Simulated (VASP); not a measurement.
# Band-edge properties of GaN, part 2 of 8

Aim: the gap of GaN, the masses at its band edges and their response to strain. The start is a computed cell from the Materials Project.

VASP 6.6.1, plane waves and PAW; the level of theory is named at each step.

So far, least gap on mesh and path (eV): step 3 (bands on a dense mesh) 0.212.

## 4. Effective masses

Level of this step: LDA; plane waves and PAW (Ga_d, N) (VASP).

Masses follow from the curvature at each edge; two step lengths test the parabola and the numerical noise.

INCAR reads:

```
SYSTEM = GaN
PREC = Accurate
ENCUT = 520
EDIFF = 1E-08
NELM = 100
ISMEAR = 0
SIGMA = 0.02
LREAL = .FALSE.
ALGO = Normal
GGA = CA
NBANDS = 15
LORBIT = 11
LWAVE = .FALSE.
LCHARG = .FALSE.
KPAR = 4
```

POSCAR reads:

```
GaN
1.0
    0.0000000000      2.1352350000      2.1352350000
    2.1352350000      0.0000000000      2.1352350000
    2.1352350000      2.1352350000      0.0000000000
Ga N
1 1
Direct
    0.0000000000      0.0000000000      0.0000000000
    0.5000000000      0.5000000000      0.5000000000
```

KPOINTS reads:

```
Automatic mesh
0
Gamma
12 12 12
0 0 0
```

KPOINTS_OPT reads:

```
points round the band edges
26
Reciprocal
  0.1793478300   0.1793478300   0.3586956500 1
  0.5000000000   0.5000000000   0.0000000000 1
  0.1793478300   0.1766291644   0.3559769844 1
  0.1793478300   0.1820664956   0.3614143156 1
  0.1766291644   0.1793478300   0.3559769844 1
  0.1820664956   0.1793478300   0.3614143156 1
  0.1766291644   0.1766291644   0.3586956500 1
  0.1820664956   0.1820664956   0.3586956500 1
  0.1793478300   0.1691528339   0.3485006539 1
  0.1793478300   0.1895428261   0.3688906461 1
  0.1691528339   0.1793478300   0.3485006539 1
  0.1895428261   0.1793478300   0.3688906461 1
  0.1691528339   0.1691528339   0.3586956500 1
  0.1895428261   0.1895428261   0.3586956500 1
  0.5000000000   0.4972813344  -0.0027186656 1
  0.5000000000   0.5027186656   0.0027186656 1
  0.4972813344   0.5000000000  -0.0027186656 1
  0.5027186656   0.5000000000   0.0027186656 1
  0.4972813344   0.4972813344   0.0000000000 1
  0.5027186656   0.5027186656   0.0000000000 1
  0.5000000000   0.4898050039  -0.0101949961 1
  0.5000000000   0.5101949961   0.0101949961 1
  0.4898050039   0.5000000000  -0.0101949961 1
  0.5101949961   0.5000000000   0.0101949961 1
  0.4898050039   0.4898050039   0.0000000000 1
  0.5101949961   0.5101949961   0.0000000000 1
```

PAW data sets: Ga_d and N (LDA family, release 64).

The run is started by

```console
$ mpirun -np 4 vasp_std
```

Log:

```text
[... set-up lines as in an earlier step ...]
 entering main loop
       N       E                     dE             d eps       ncg     rms          rms(c)
[... 11 cycles as in an earlier step ...]
DAV:  12    -0.130386455379E+02   -0.16647E-06   -0.14118E-06  2602   0.174E-02    0.410E-03
DAV:  13    -0.130386454332E+02    0.10464E-06   -0.23008E-07  2603   0.368E-03    0.951E-04
DAV:  14    -0.130386454334E+02   -0.13961E-09   -0.69014E-09  1579   0.730E-04
   1 F= -.13038645E+02 E0= -.13038645E+02  d E =-.280834E-14
 Start KPOINTS_OPT (optional k-point list driver)
k-point batch [1-26\26]
       N       E                     dE             ncg
DAV:   1     0.207214785351E+04   -0.16415E+05      868
DAV:   2    -0.191495772242E+03   -0.22636E+04      927
DAV:   3    -0.312396585945E+03   -0.12090E+03      927
DAV:   4    -0.313402956567E+03   -0.10064E+01     1004
DAV:   5    -0.313413012873E+03   -0.10056E-01     1018
DAV:   6    -0.313413296750E+03   -0.28388E-03     1046
DAV:   7    -0.313413304909E+03   -0.81591E-05     1081
DAV:   8    -0.313413305264E+03   -0.35487E-06      951
DAV:   9    -0.313413305278E+03   -0.14004E-07      835
DAV:  10    -0.313413305280E+03   -0.11568E-08      670
```

Run time: 4.2 s. Hardware: 4 MPI ranks of Intel Xeon Platinum 8488C (Sapphire Rapids), shared host; peak memory 0.57 GiB; 14 s of CPU time.

From OUTCAR (step 4):

```text
The static configuration has the point symmetry O_h .

 Found     72 irreducible k-points:

   NELECT =      18.0000    total number of electrons

 E-fermi :   7.3972

 k-point     1 :       0.0000    0.0000    0.0000
  band No.  band energies     occupation
    ...
      5      -6.7242      2.00000
      6      -6.7242      2.00000
      7       6.7975      2.00000
      8       6.7975      2.00000
      9       6.7975      2.00000
     10       9.2446      0.00000
     11      21.7662      0.00000
     12      21.7662      0.00000
     13      21.7662      0.00000
     14      22.3818      0.00000
    ...

 k-point     2 :       0.0833    0.0000    0.0000
  band No.  band energies     occupation
    ...
      5      -6.7327      2.00000
      6      -6.7327      2.00000
      7       5.9012      2.00000
      8       6.8114      2.00000
      9       6.8114      2.00000
     10       9.9898      0.00000
     11      19.7132      0.00000
     12      21.0058      0.00000
     13      21.0058      0.00000
     14      22.5463      0.00000
    ...

  Total       -1.5276417     -1.5276417     -1.5276417      0.0000000      0.0000000     -0.0000000
  in kB     -125.7086180   -125.7086180   -125.7086180      0.0000000      0.0000000     -0.0000000
  external PRESSURE =    -125.7086180 kB  Pullay stress =       0.0000000 kB

 POSITION                                       TOTAL-FORCE (eV/Angst)
 -----------------------------------------------------------------------------------
      0.00000      0.00000      0.00000        -0.000000     -0.000000      0.000000
      2.13524      2.13524      2.13524         0.000000      0.000000     -0.000000
 -----------------------------------------------------------------------------------
    total drift:                                0.000000     -0.000000     -0.000000

  FREE ENERGIE OF THE ION-ELECTRON SYSTEM (eV)
  ---------------------------------------------------
  free  energy   TOTEN  =       -13.0386454334 eV

  energy  without entropy=      -13.0386454334  energy(sigma->0) =      -13.03864543

[... 9 parts as in an earlier step ...]

[... 5 further parts left out ...]
```

Numbers from this step:

- SCF cycles: 14
- bands: 15
- irreducible k-points: 72
- Fermi energy: 7.397 eV
- pressure: -12.57 GPa

Central differences; holes have negative curvature. Effective masses along the Cartesian axes:

| edge | band from the gap | direction | step (Å⁻¹) | mass (electron masses) |
| --- | --- | --- | --- | --- |
| VBM | -1 | x | 0.008 | -0.4446 |
| VBM | -1 | y | 0.008 | -0.4446 |
| VBM | -1 | z | 0.008 | -4.76 |
| VBM | -1 | x | 0.03 | -0.4449 |
| VBM | -1 | y | 0.03 | -0.4449 |
| VBM | -1 | z | 0.03 | -4.756 |
| CBM | 1 | x | 0.008 | 0.1653 |
| CBM | 1 | y | 0.008 | 0.1653 |
| CBM | 1 | z | 0.008 | 0.4554 |
| CBM | 1 | x | 0.03 | 0.166 |
| CBM | 1 | y | 0.03 | 0.166 |
| CBM | 1 | z | 0.03 | 0.4556 |

The run ends at a pressure of -12.57 GPa.

## 5. Bands with spin-orbit coupling

This step: LDA, spin-orbit coupling; plane waves and PAW (Ga_d, N) (VASP 6.6.1).

Spin-orbit coupling can split and shift the band edges, more so for heavy elements, so the bands are solved again with spinors.

INCAR reads:

```
SYSTEM = GaN
PREC = Accurate
ENCUT = 520
EDIFF = 1E-06
NELM = 100
ISMEAR = 0
SIGMA = 0.02
LREAL = .FALSE.
ALGO = Normal
GGA = CA
LNONCOLLINEAR = .TRUE.
MAGMOM = 0 0 0 0 0 0
NBANDS = 30
GGA_COMPAT = .FALSE.
LASPH = .TRUE.
LSORBIT = .TRUE.
LORBIT = 11
LWAVE = .FALSE.
LCHARG = .FALSE.
KPAR = 4
ISIF = 2
```

POSCAR is that of step 4.

KPOINTS is that of step 4.

KPOINTS_OPT reads:

```
Line mode
16
Line-mode
Reciprocal
  0.00000000   0.00000000   0.00000000 GAMMA
  0.50000000   0.00000000   0.50000000 X

  0.50000000   0.00000000   0.50000000 X
  0.50000000   0.25000000   0.75000000 W

  0.50000000   0.25000000   0.75000000 W
  0.37500000   0.37500000   0.75000000 K

  0.37500000   0.37500000   0.75000000 K
  0.00000000   0.00000000   0.00000000 GAMMA

  0.00000000   0.00000000   0.00000000 GAMMA
  0.50000000   0.50000000   0.50000000 L

  0.50000000   0.50000000   0.50000000 L
  0.62500000   0.25000000   0.62500000 U

  0.62500000   0.25000000   0.62500000 U
  0.50000000   0.25000000   0.75000000 W

  0.50000000   0.25000000   0.75000000 W
  0.50000000   0.50000000   0.50000000 L

  0.50000000   0.50000000   0.50000000 L
  0.37500000   0.37500000   0.75000000 K

  0.62500000   0.25000000   0.62500000 U
  0.50000000   0.00000000   0.50000000 X
```

The run is started by

```console
$ mpirun -np 4 vasp_ncl
```

Log:

```text
[... set-up lines as in an earlier step ...]
 entering main loop
       N       E                     dE             d eps       ncg     rms          rms(c)
DAV:   1     0.132198490629E+03    0.13220E+03   -0.83630E+03  5394   0.230E+03
DAV:   2     0.262379483894E+01   -0.12957E+03   -0.11962E+03  4408   0.476E+02
DAV:   3    -0.143433703545E+02   -0.16967E+02   -0.16615E+02  4884   0.125E+02
DAV:   4    -0.148075351421E+02   -0.46416E+00   -0.46344E+00  4954   0.223E+01
DAV:   5    -0.148144228666E+02   -0.68877E-02   -0.68871E-02  5036   0.274E+00    0.704E+00
DAV:   6    -0.130840104035E+02    0.17304E+01   -0.36612E+00  6914   0.422E+01    0.224E+00
DAV:   7    -0.130699407119E+02    0.14070E-01   -0.34083E-01  4854   0.627E+00    0.153E+00
DAV:   8    -0.130491320935E+02    0.20809E-01   -0.74415E-02  5242   0.267E+00    0.785E-01
DAV:   9    -0.130435533168E+02    0.55788E-02   -0.14261E-02  6564   0.208E+00    0.150E-01
DAV:  10    -0.130436450739E+02   -0.91757E-04   -0.13528E-03  5350   0.454E-01    0.117E-01
DAV:  11    -0.130436306432E+02    0.14431E-04   -0.66383E-05  5624   0.208E-01    0.285E-02
DAV:  12    -0.130436308236E+02   -0.18036E-06   -0.98732E-06  5030   0.297E-02
   1 F= -.13043631E+02 E0= -.13043631E+02  d E =-.335623E-14  mag=    -0.0000     0.0000     0.0000
 Start KPOINTS_OPT (optional k-point list driver)
k-point batch [1-72\160]
       N       E                     dE             ncg
DAV:   1     0.640433273737E+04   -0.33248E+05     5484
DAV:   2    -0.287585460508E+04   -0.92802E+04     4436
DAV:   3    -0.408271790051E+04   -0.12069E+04     5056
DAV:   4    -0.411519694624E+04   -0.32479E+02     4992
DAV:   5    -0.411564474463E+04   -0.44780E+00     5096
DAV:   6    -0.411566213737E+04   -0.17393E-01     5980
DAV:   7    -0.411566248794E+04   -0.35057E-03     5446
DAV:   8    -0.411566249066E+04   -0.27197E-05     4108
DAV:   9    -0.411566249084E+04   -0.17497E-06     3010
[...]
k-point batch [145-160\160]
       N       E                     dE             ncg
DAV:   1     0.455499296179E+05   -0.12080E+05     1214
DAV:   2     0.435508380295E+05   -0.19991E+04      984
DAV:   3     0.432876673192E+05   -0.26317E+03     1092
DAV:   4     0.432810648615E+05   -0.66025E+01     1142
DAV:   5     0.432809754456E+05   -0.89416E-01     1216
DAV:   6     0.432809721826E+05   -0.32630E-02     1346
DAV:   7     0.432809721420E+05   -0.40645E-04     1262
DAV:   8     0.432809721418E+05   -0.23685E-06      930
```

It took 29 s on 4 MPI ranks; peak memory 0.98 GiB; 1.9 min of CPU time.

From OUTCAR (step 5):

```text
   k-points           NKPTS =     72   k-points in BZ     NKDIM =     72   number of bands    NBANDS=     30

   NELECT =      18.0000    total number of electrons

 E-fermi :   7.3975

 k-point     1 :       0.0000    0.0000    0.0000
  band No.  band energies     occupation
    ...
     14       6.7629      1.00000
     15       6.8149      1.00000
     16       6.8149      1.00000
     17       6.8149      1.00000
     18       6.8149      1.00000
     19       9.2450      0.00000
     20       9.2450      0.00000
     21      21.7545      0.00000
     22      21.7545      0.00000
     23      21.7545      0.00000
    ...

  Total       -1.5311098     -1.5311098     -1.5311098      0.0000000      0.0000000      0.0000000
  in kB     -125.9940091   -125.9940091   -125.9940091      0.0000000      0.0000000      0.0000000
  external PRESSURE =    -125.9940091 kB  Pullay stress =       0.0000000 kB

 POSITION                                       TOTAL-FORCE (eV/Angst)
 -----------------------------------------------------------------------------------
      0.00000      0.00000      0.00000         0.000000     -0.000000      0.000000
      2.13524      2.13524      2.13524        -0.000000      0.000000     -0.000000
 -----------------------------------------------------------------------------------
    total drift:                                0.000000     -0.000000     -0.000000

  FREE ENERGIE OF THE ION-ELECTRON SYSTEM (eV)
  ---------------------------------------------------
  free  energy   TOTEN  =       -13.0436308236 eV

  energy  without entropy=      -13.0436308236  energy(sigma->0) =      -13.04363082

 Spin-Orbit-Coupling matrix elements
 Ion:    1  E_soc:     -0.0099196
 Ion:    2  E_soc:     -0.0000848

 magnetization (x)
# of ion       s       p       d       tot
------------------------------------------
    1       -0.000  -0.000   0.000  -0.000
    2       -0.000   0.000   0.000  -0.000
--------------------------------------------------
tot         -0.000   0.000   0.000  -0.000

 magnetization (y)
# of ion       s       p       d       tot
------------------------------------------
    1       -0.000   0.000   0.000  -0.000
    2        0.000  -0.000   0.000   0.000
--------------------------------------------------
tot         -0.000  -0.000   0.000  -0.000

 magnetization (z)
# of ion       s       p       d       tot
------------------------------------------
    1        0.000  -0.000  -0.000  -0.000
    2        0.000   0.000   0.000   0.000
--------------------------------------------------
tot          0.000  -0.000  -0.000   0.000

[... 7 parts as in an earlier step ...]

[... 9 further parts left out ...]
```

LASPH is switched on together with spin-orbit coupling, so the change from the scalar run holds both.

Numbers from this step:

```
SCF cycles                        : 12
bands                             : 30
pressure                          : -12.60 GPa
least gap on mesh and path        : 0.2107 eV
least direct gap on mesh and path : 2.430 eV
valence top at k                  : 0.175, 0.175, 0.35
```

The spin moment in the PAW sphere vanishes on all atoms.

On-site spin-orbit energy by atom:

| atom | on-site spin-orbit energy (eV) |
| --- | --- |
| Ga1 | -0.0099 |
| N2 | -0.0001 |

Electronic bands along the path, in eV, zero at the valence-band top; v1 is the highest filled band, c1 the lowest empty one:

| point | v4 | v3 | v2 | v1 | c1 | c2 | c3 | c4 |
| --- | --- | --- | --- | --- | --- | --- | --- | --- |
| Γ | -0.49 | -0.49 | -0.49 | -0.49 | 1.94 | 1.94 | 14.45 | 14.45 |
| 0.47 of the way | -1.67 | -1.67 | -1.62 | -1.62 | 4.51 | 4.51 | 8.63 | 8.63 |
| X | -3.00 | -3.00 | -2.95 | -2.95 | 0.21 | 0.21 | 7.72 | 7.72 |
| 0.47 of the way | -3.95 | -3.95 | -3.64 | -3.64 | 2.12 | 2.12 | 8.46 | 8.46 |
| W | -5.20 | -5.20 | -4.66 | -4.66 | 4.72 | 4.72 | 9.42 | 9.42 |
| 0.47 of the way | -5.48 | -5.48 | -3.33 | -3.33 | 3.95 | 3.95 | 8.96 | 8.96 |
| K | -5.71 | -5.71 | -2.08 | -2.08 | 2.83 | 2.83 | 8.69 | 8.69 |
| 0.47 of the way | -2.65 | -2.65 | -0.04 | -0.04 | 6.15 | 6.15 | 7.60 | 7.60 |
| Γ | -0.49 | -0.49 | -0.49 | -0.49 | 1.94 | 1.94 | 14.45 | 14.45 |
| 0.47 of the way | -0.40 | -0.40 | -0.39 | -0.39 | 4.46 | 4.46 | 9.43 | 9.43 |
| L | -0.18 | -0.18 | -0.18 | -0.18 | 4.52 | 4.52 | 8.59 | 8.59 |
| 0.47 of the way | -2.46 | -2.46 | -0.88 | -0.88 | 5.15 | 5.15 | 6.92 | 6.92 |
| U | -5.71 | -5.71 | -2.08 | -2.08 | 2.83 | 2.83 | 8.69 | 8.69 |
| 0.47 of the way | -5.54 | -5.54 | -3.10 | -3.10 | 3.75 | 3.75 | 8.89 | 8.89 |
| W | -5.20 | -5.20 | -4.66 | -4.66 | 4.72 | 4.72 | 9.42 | 9.42 |
| 0.47 of the way | -3.27 | -3.27 | -1.79 | -1.79 | 5.29 | 5.29 | 7.01 | 7.01 |
| L | -0.18 | -0.18 | -0.18 | -0.18 | 4.52 | 4.52 | 8.59 | 8.59 |
| 0.47 of the way | -2.46 | -2.46 | -0.88 | -0.88 | 5.15 | 5.15 | 6.92 | 6.92 |
| K | -5.71 | -5.71 | -2.08 | -2.08 | 2.83 | 2.83 | 8.69 | 8.69 |
| jump to U | -5.71 | -5.71 | -2.08 | -2.08 | 2.83 | 2.83 | 8.69 | 8.69 |
| 0.47 of the way | -4.26 | -4.26 | -2.70 | -2.70 | 1.38 | 1.38 | 8.20 | 8.20 |
| X | -3.00 | -3.00 | -2.95 | -2.95 | 0.21 | 0.21 | 7.72 | 7.72 |

Of the projections kept (Ga, N), the largest for each band there; the rest of the weight can lie on other orbitals:

| point | v4 | v3 | v2 | v1 | c1 | c2 | c3 | c4 |
| --- | --- | --- | --- | --- | --- | --- | --- | --- |
| Γ | N 0.88 | N 0.88 | N 0.88 | N 0.88 | N 0.52 | N 0.52 | Ga 1.00 | Ga 1.00 |
| X | N 0.70 | N 0.70 | N 0.70 | N 0.70 | Ga 0.90 | Ga 0.90 | Ga 1.00 | Ga 1.00 |
| W | N 0.56 | N 0.56 | Ga 0.65 | Ga 0.65 | Ga 0.54 | Ga 0.54 | Ga 0.87 | Ga 0.87 |
| K | Ga 0.61 | Ga 0.61 | N 0.71 | N 0.71 | Ga 0.79 | Ga 0.79 | N 0.55 | N 0.55 |
| Γ | N 0.88 | N 0.88 | N 0.88 | N 0.88 | N 0.52 | N 0.52 | Ga 1.00 | Ga 1.00 |
| L | N 0.83 | N 0.83 | N 0.83 | N 0.83 | Ga 0.62 | Ga 0.62 | Ga 1.00 | Ga 1.00 |

The electronic bands as a text plot (rows in eV, shown from -8.0 to 6.2 only):

```
    5.9 |                   ++                        +
    5.3 |                  +  +            ++        + +  +
    4.7 |   +        ++        +      +++++      ++++   ++ +
    4.1 |  + +         +  +          +       +
    3.5 | +         +    +      +   +         + +           +
    3.0 |     +         +                      +             +
    2.4 |+                       + +                          +
    1.8 |      +   +              +
    1.2 |                                                      +
    0.6 |       + +                                             +
    0.0 |        +           ***       ****             *
   -0.6 |**                **   *******    **         ** **
   -1.2 |  **             *    *   *       * *       *     *
   -1.8 | *  *           *    * *             *       *   * **
   -2.4 |  *  **        *    *      *       *  *    *         *
   -3.0 |   *   ***                             *    *     *   **
   -3.6 |          *   *    *  *     *             *
   -4.2 |    **     *      *  *              *   *  *       *  *
   -4.7 |            **                           **
   -5.3 |      *     *** **  *        *       * ***          **
   -5.9 |           *  ***  *                  **  *         *
   -6.5 |       *  *      **           *      *     *         **
   -7.1 |        **                          *              *   *
   -7.7 |                               *   *        **   **
         Γ       X    W  K        Γ      L     U  W     L   K|U X
```

(Continued in part 3 of 8.)

[Lines on the potential files, build, host, timing and source positions are cut from VASP's logs without a mark.]

[Logs are printed without paths, hosts, clocks, repeated set-up lines and the standing remarks that a program may print on its own settings, such as how far it seeks lower states.]

[Hosts, paths, dates, database ids (printed as entryN), source tags and the programs' standing remarks are cut or masked in the printed files.]

[In band tables of VASP the shares of atoms and orbitals are scaled to a sum of 1 inside the atoms' spheres.]
